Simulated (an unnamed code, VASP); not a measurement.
# SrGeO3 in two plane-wave programs, part 2 of 2

Aim: how closely do two programs agree when they are given the same cell, functional and k mesh? The cell is taken from a series of runs on this material, whose earlier steps may have relaxed, scaled, displaced or heated it; both programs get it as it stands.

VASP 6.6.1 and the unnamed code.

So far: The structure; the unnamed code: relaxation of cell and atoms, PBEsol.

### 3. VASP: relaxation of cell and atoms, PBEsol

Level of this step: VASP Kohn-Sham DFT of a periodic cell, PBEsol, VASP PAW PBE potentials, recommended; plane waves and PAW (Sr_sv, Ge_d, O) (VASP).

The same cell, functional, mesh and smearing now go to VASP, with its own data sets.

Lines of VASP's logs that name or quote its potential files are left out.

File INCAR:

```
SYSTEM = SrGeO3
PREC = Accurate
ENCUT = 600
EDIFF = 1E-6
ISMEAR = -1
SIGMA = 0.05
LREAL = .False.
LASPH = .True.
NELM = 60
ALGO = Normal
ISIF = 3
LWAVE = .False.
LCHARG = .False.
GGA = PS
IBRION = 2
NSW = 70
EDIFFG = -0.02
```

File POSCAR:

```
SrGeO3
1.0
    3.8568100000      0.0000000000      0.0000000000
    0.0000000000      3.8568100000      0.0000000000
    0.0000000000      0.0000000000      3.8568100000
Sr Ge O
1 1 3
Direct
    0.0000000000      0.0000000000      0.0000000000
    0.5000000000      0.5000000000      0.5000000000
    0.5000000000      0.5000000000      0.0000000000
    0.5000000000      0.0000000000      0.5000000000
    0.0000000000      0.5000000000      0.5000000000
```

File KPOINTS:

```
regular mesh
0
Gamma
  6 6 6
  0 0 0
```

Potentials, in the order of the species: Sr_sv, Ge_d and O (PBE family, release 64).

On the command line:

```sh
$ mpirun -np 1 vasp_std > vasp.out
```

Numbers of over 12 decimals in the logs are rounded to 6 here.

Log:

```text
[banner, memory and clock lines left out]
POSCAR found type information on POSCAR SrGeO
 POSCAR found :  3 types and       5 ions
|                                                                             |
|                                                                             |
|     You enforced a specific xc type in the INCAR file but a different       |
|     [... a line on the potential file left out ...]
|     I HOPE YOU KNOW WHAT YOU ARE DOING!                                     |
|                                                                             |

 LDA part: xc-table for (Slater+PW92), standard interpolation
 POSCAR, INCAR and KPOINTS ok, starting setup
 FFT: planning ... GRIDC
 FFT: planning ... GRID_SOFT
 FFT: planning ... GRID
 WAVECAR not read
 entering main loop
N       E                     dE             d eps       ncg     rms          rms(c)
DAV:   1     0.413688533977E+03    0.41369E+03   -0.24660E+04  1253   0.385E+03
DAV:   2     0.137062565747E+02   -0.39998E+03   -0.38825E+03  1193   0.798E+02
DAV:   3    -0.353382766128E+02   -0.49045E+02   -0.48725E+02  1141   0.181E+02
DAV:   4    -0.376161999142E+02   -0.22779E+01   -0.22718E+01  1364   0.399E+01
DAV:   5    -0.377227929217E+02   -0.10659E+00   -0.10656E+00  1640   0.725E+00    0.187E+01
DAV:   6    -0.340342271837E+02    0.36886E+01   -0.18414E+01  1340   0.687E+01    0.153E+01
DAV:   7    -0.339717967264E+02    0.62430E-01   -0.90505E-01  1237   0.644E+00    0.830E+00
DAV:   8    -0.339208777447E+02    0.50919E-01   -0.18197E-01  1319   0.380E+00    0.589E-01
DAV:   9    -0.339169975527E+02    0.38802E-02   -0.30504E-02  1614   0.166E+00    0.207E-01
DAV:  10    -0.339172768692E+02   -0.27932E-03   -0.17610E-03  1387   0.363E-01    0.767E-02
DAV:  11    -0.339173123170E+02   -0.35448E-04   -0.86271E-05  1471   0.672E-02    0.325E-02
DAV:  12    -0.339173047541E+02    0.75629E-05   -0.61129E-05  1443   0.554E-02    0.597E-03
DAV:  13    -0.339173047922E+02   -0.38073E-07   -0.41412E-06  1272   0.152E-02
   1 F= -.33917305E+02 E0= -.33916421E+02  d E =-.339173E+02
       N       E                     dE             d eps       ncg     rms          rms(c)
DAV:   1    -0.352276587031E+02   -0.13104E+01   -0.26282E+01  1460   0.732E+01    0.949E+00
DAV:   2    -0.341867987981E+02    0.10409E+01   -0.29917E+00  1379   0.222E+01    0.314E+00
DAV:   3    -0.339719241558E+02    0.21487E+00   -0.37991E-01  1482   0.133E+01    0.146E+00
DAV:   4    -0.339425095502E+02    0.29415E-01   -0.81225E-02  1702   0.371E+00    0.111E+00
DAV:   5    -0.339412070983E+02    0.13025E-02   -0.12235E-02  1671   0.115E+00    0.189E-01
DAV:   6    -0.339409507829E+02    0.25632E-03   -0.20210E-03  1406   0.922E-01    0.733E-02
DAV:   7    -0.339409235889E+02    0.27194E-04   -0.22890E-04  1427   0.212E-01    0.382E-02
DAV:   8    -0.339409257089E+02   -0.21200E-05   -0.46772E-05  1390   0.117E-01    0.135E-02
DAV:   9    -0.339409229905E+02    0.27184E-05   -0.59859E-06  1412   0.248E-02    0.445E-03
DAV:  10    -0.339409228441E+02    0.14634E-06   -0.23261E-07   592   0.351E-03
   2 F= -.33940923E+02 E0= -.33940873E+02  d E =-.236181E-01
       N       E                     dE             d eps       ncg     rms          rms(c)
DAV:   1    -0.341595270571E+02   -0.21860E+00   -0.42569E+00  1411   0.337E+01    0.347E+00
DAV:   2    -0.340028427074E+02    0.15668E+00   -0.48981E-01  1369   0.751E+00    0.126E+00
DAV:   3    -0.339665918083E+02    0.36251E-01   -0.50513E-02  1383   0.493E+00    0.802E-01
DAV:   4    -0.339617841526E+02    0.48077E-02   -0.13387E-02  1670   0.132E+00    0.621E-01
DAV:   5    -0.339614649616E+02    0.31919E-03   -0.16343E-03  1695   0.529E-01    0.826E-02
DAV:   6    -0.339613621231E+02    0.10284E-03   -0.42035E-04  1634   0.499E-01    0.328E-02
DAV:   7    -0.339613578556E+02    0.42676E-05   -0.40466E-05  1541   0.531E-02    0.176E-02
DAV:   8    -0.339613547893E+02    0.30662E-05   -0.81343E-06  1466   0.455E-02    0.475E-03
DAV:   9    -0.339613547513E+02    0.38032E-07   -0.59401E-07   631   0.805E-03
   3 F= -.33961355E+02 E0= -.33960815E+02  d E =-.440500E-01
[... lines that VASP prints between these steps are left out, but for these:]
 reached required accuracy - stopping structural energy minimisation
```

From OUTCAR (step 3):

```text
 ion  position               nearest neighbor table
   1  0.000  0.000  0.000-   3 2.73   4 2.73   5 2.73   4 2.73   5 2.73   3 2.73   5 2.73   5 2.73
                             3 2.73   4 2.73   4 2.73   3 2.73   2 3.34   2 3.34   2 3.34   2 3.34
   2  0.500  0.500  0.500-   3 1.93   4 1.93   5 1.93   3 1.93   4 1.93   5 1.93   1 3.34   1 3.34
                             1 3.34   1 3.34   1 3.34   1 3.34   1 3.34   1 3.34
   3  0.500  0.500  0.000-   2 1.93   2 1.93   1 2.73   1 2.73   1 2.73   1 2.73
   4  0.500  0.000  0.500-   2 1.93   2 1.93   1 2.73   1 2.73   1 2.73   1 2.73
   5  0.000  0.500  0.500-   2 1.93   2 1.93   1 2.73   1 2.73   1 2.73   1 2.73

----------------------------------------------------------------------------------------

  volume of cell :      57.3700

  direct lattice vectors                    reciprocal lattice vectors
     3.856810000  0.000000000  0.000000000     0.259281634  0.000000000  0.000000000
     0.000000000  3.856810000  0.000000000     0.000000000  0.259281634  0.000000000
     0.000000000  0.000000000  3.856810000     0.000000000  0.000000000  0.259281634

 Following reciprocal coordinates:
            Coordinates               Weight
  0.000000  0.000000  0.000000      1.000000
  0.166667  0.000000  0.000000      6.000000
  0.333333  0.000000  0.000000      6.000000
  0.500000  0.000000  0.000000      3.000000
  0.166667  0.166667  0.000000     12.000000
  0.333333  0.166667  0.000000     24.000000
  0.500000  0.166667  0.000000     12.000000
  0.333333  0.333333  0.000000     12.000000
  0.500000  0.333333  0.000000     12.000000
  0.500000  0.500000  0.000000      3.000000
  0.166667  0.166667  0.166667      8.000000
  0.333333  0.166667  0.166667     24.000000
  0.500000  0.166667  0.166667     12.000000
[...]
23      11.9383      0.00000
     24      12.1314      0.00000
     25      13.0803      0.00000

 k-point    13 :       0.5000    0.1667    0.1667
  band No.  band energies     occupation
      1     -27.7196      2.00000
      2     -19.7690      2.00000
      3     -19.6955      2.00000
      4     -19.5185      2.00000
      5     -19.5172      2.00000
      6     -19.5118      2.00000
      7     -14.1854      2.00000
      8     -13.0176      2.00000
      9     -11.7837      2.00000
     10      -9.8563      2.00000
     11      -9.5822      2.00000
     12      -9.4883      2.00000
     13      -3.8933      2.00000
     14      -0.6790      2.00000
     15       0.4877      2.00000
     16       1.0177      2.00000
     17       1.7396      2.00000
     18       2.5660      2.00000
     19       3.1064      2.00000
     20       3.3231      2.00000
     21       3.5400      2.00000
     22       9.8250      0.00000
     23      12.5701      0.00000
     24      12.5876      0.00000
     25      13.7023      0.00000

 k-point    14 :       0.3333    0.3333    0.1667
  band No.  band energies     occupation
      1     -27.7124      2.00000
      2     -19.7453      2.00000
      3     -19.6914      2.00000
      4     -19.5197      2.00000
      5     -19.5160      2.00000
      6     -19.5157      2.00000
      7     -14.0605      2.00000
      8     -12.7944      2.00000
      9     -12.2217      2.00000
     10      -9.8437      2.00000
     11      -9.6653      2.00000
     12      -9.5207      2.00000
     13      -4.5219      2.00000
     14      -0.2130      2.00000
     15       0.8413      2.00000
     16       1.2303      2.00000
     17       1.8125      2.00000
     18       2.0403      2.00000
     19       3.3373      2.00000
     20       3.5405      2.00000
     21       4.0293      1.99999
     22       9.5851      0.00000
     23      12.3032      0.00000
     24      12.7021      0.00000
     25      13.0302      0.00000

 k-point    15 :       0.5000    0.3333    0.1667
  band No.  band energies     occupation
      1     -27.7042      2.00000
      2     -19.7410      2.00000
      3     -19.6689      2.00000
      4     -19.5215      2.00000
      5     -19.5178      2.00000
      6     -19.5159      2.00000
      7     -13.7481      2.00000
      8     -13.1009      2.00000
      9     -12.3242      2.00000
     10      -9.8772      2.00000
     11      -9.6323      2.00000
     12      -9.5941      2.00000
     13      -4.7712      2.00000
     14      -0.0739      2.00000
     15       0.6637      2.00000
     16       1.6051      2.00000
     17       1.7307      2.00000
     18       2.3272      2.00000
     19       3.1931      2.00000
     20       3.4225      2.00000
     21       4.1358      1.99993
     22      10.6533      0.00000
     23      12.4383      0.00000
     24      12.7645      0.00000
     25      13.1413      0.00000

------------------------ aborting loop because EDIFF is reached ----------------------------------------

  FORCE on cell =-STRESS in cart. coord.  units (eV):
  Direction    XX          YY          ZZ          XY          YZ          ZX
  --------------------------------------------------------------------------------------
  augment   151.53375   151.53375   151.53375    -0.00000    -0.00000     0.00000
  -------------------------------------------------------------------------------------
  Total       -0.0093711     -0.0093711     -0.0093711      0.0000000      0.0000000     -0.0000000
  in kB       -0.2721334     -0.2721334     -0.2721334      0.0000000      0.0000000     -0.0000000
  external PRESSURE =      -0.2721334 kB  Pullay stress =       0.0000000 kB

 VOLUME and BASIS-vectors are now :
 -----------------------------------------------------------------------------
  energy-cutoff  :      600.00
  volume of cell :       55.17
      direct lattice vectors                 reciprocal lattice vectors
     3.806917846 -0.000000000  0.000000000     0.262679690  0.000000000 -0.000000000
    -0.000000000  3.806917846 -0.000000000     0.000000000  0.262679690 -0.000000000
     0.000000000  0.000000000  3.806917846    -0.000000000  0.000000000  0.262679690

 POSITION                                       TOTAL-FORCE (eV/Angst)
 -----------------------------------------------------------------------------------
      0.00000      0.00000      0.00000        -0.000000      0.000000      0.000000
      1.90346      1.90346      1.90346         0.000000      0.000000      0.000000
      1.90346      1.90346     -0.00000        -0.000000      0.000000      0.000000
      1.90346     -0.00000      1.90346        -0.000000      0.000000      0.000000
     -0.00000      1.90346      1.90346         0.000000      0.000000      0.000000
 -----------------------------------------------------------------------------------
    total drift:                                0.000000     -0.000000     -0.000000

  FREE ENERGIE OF THE ION-ELECTRON SYSTEM (eV)
  ---------------------------------------------------
  free  energy   TOTEN  =       -33.9613547513 eV

  energy  without entropy=      -33.9602754325  energy(sigma->0) =      -33.96081509

 reached required accuracy - stopping structural energy minimisation

[... 5 further parts left out ...]
```

### 4. Side by side

Known differences besides the potentials themselves: the cutoff is 420 eV in the unnamed code and 600 eV in VASP; the unnamed code makes its cores anew for this functional, VASP keeps those of its PBE data sets; the unnamed code adds a Pulay correction to the stress that steers its cell, VASP none. Total energies have different zeros and are not compared.

The two programs side by side:

```tsv
quantity	unnamed code	VASP	difference
volume (Å³)	55.05	55.17	-0.23 %
edge a after relaxation, in the typed setting (Å)	3.804	3.807	-0.08 %
```

### 5. Results

| Item | Value |
| --- | --- |
| difference in volume (relaxation of cell and atoms, PBEsol) | -0.23 % |

The difference in volume is -0.23 % (relaxation of cell and atoms, PBEsol), within the 1.2 % picked in this series as the mark of a large difference, as far as the stopping tolerances let one tell. How closely two codes agree says nothing of how well the functional describes the real material.

[Lines on the potential files, build, host, timing and source positions are cut from VASP's logs without a mark.]

[Logs are printed without paths, hosts, clocks, repeated set-up lines and the standing remarks that a program may print on its own settings, such as how far it seeks lower states.]

[Hosts, paths, dates, database ids (printed as entryN), source tags and the programs' standing remarks are cut or masked in the printed files.]

[VASP runs that did not converge can be left out without a line of their own.]
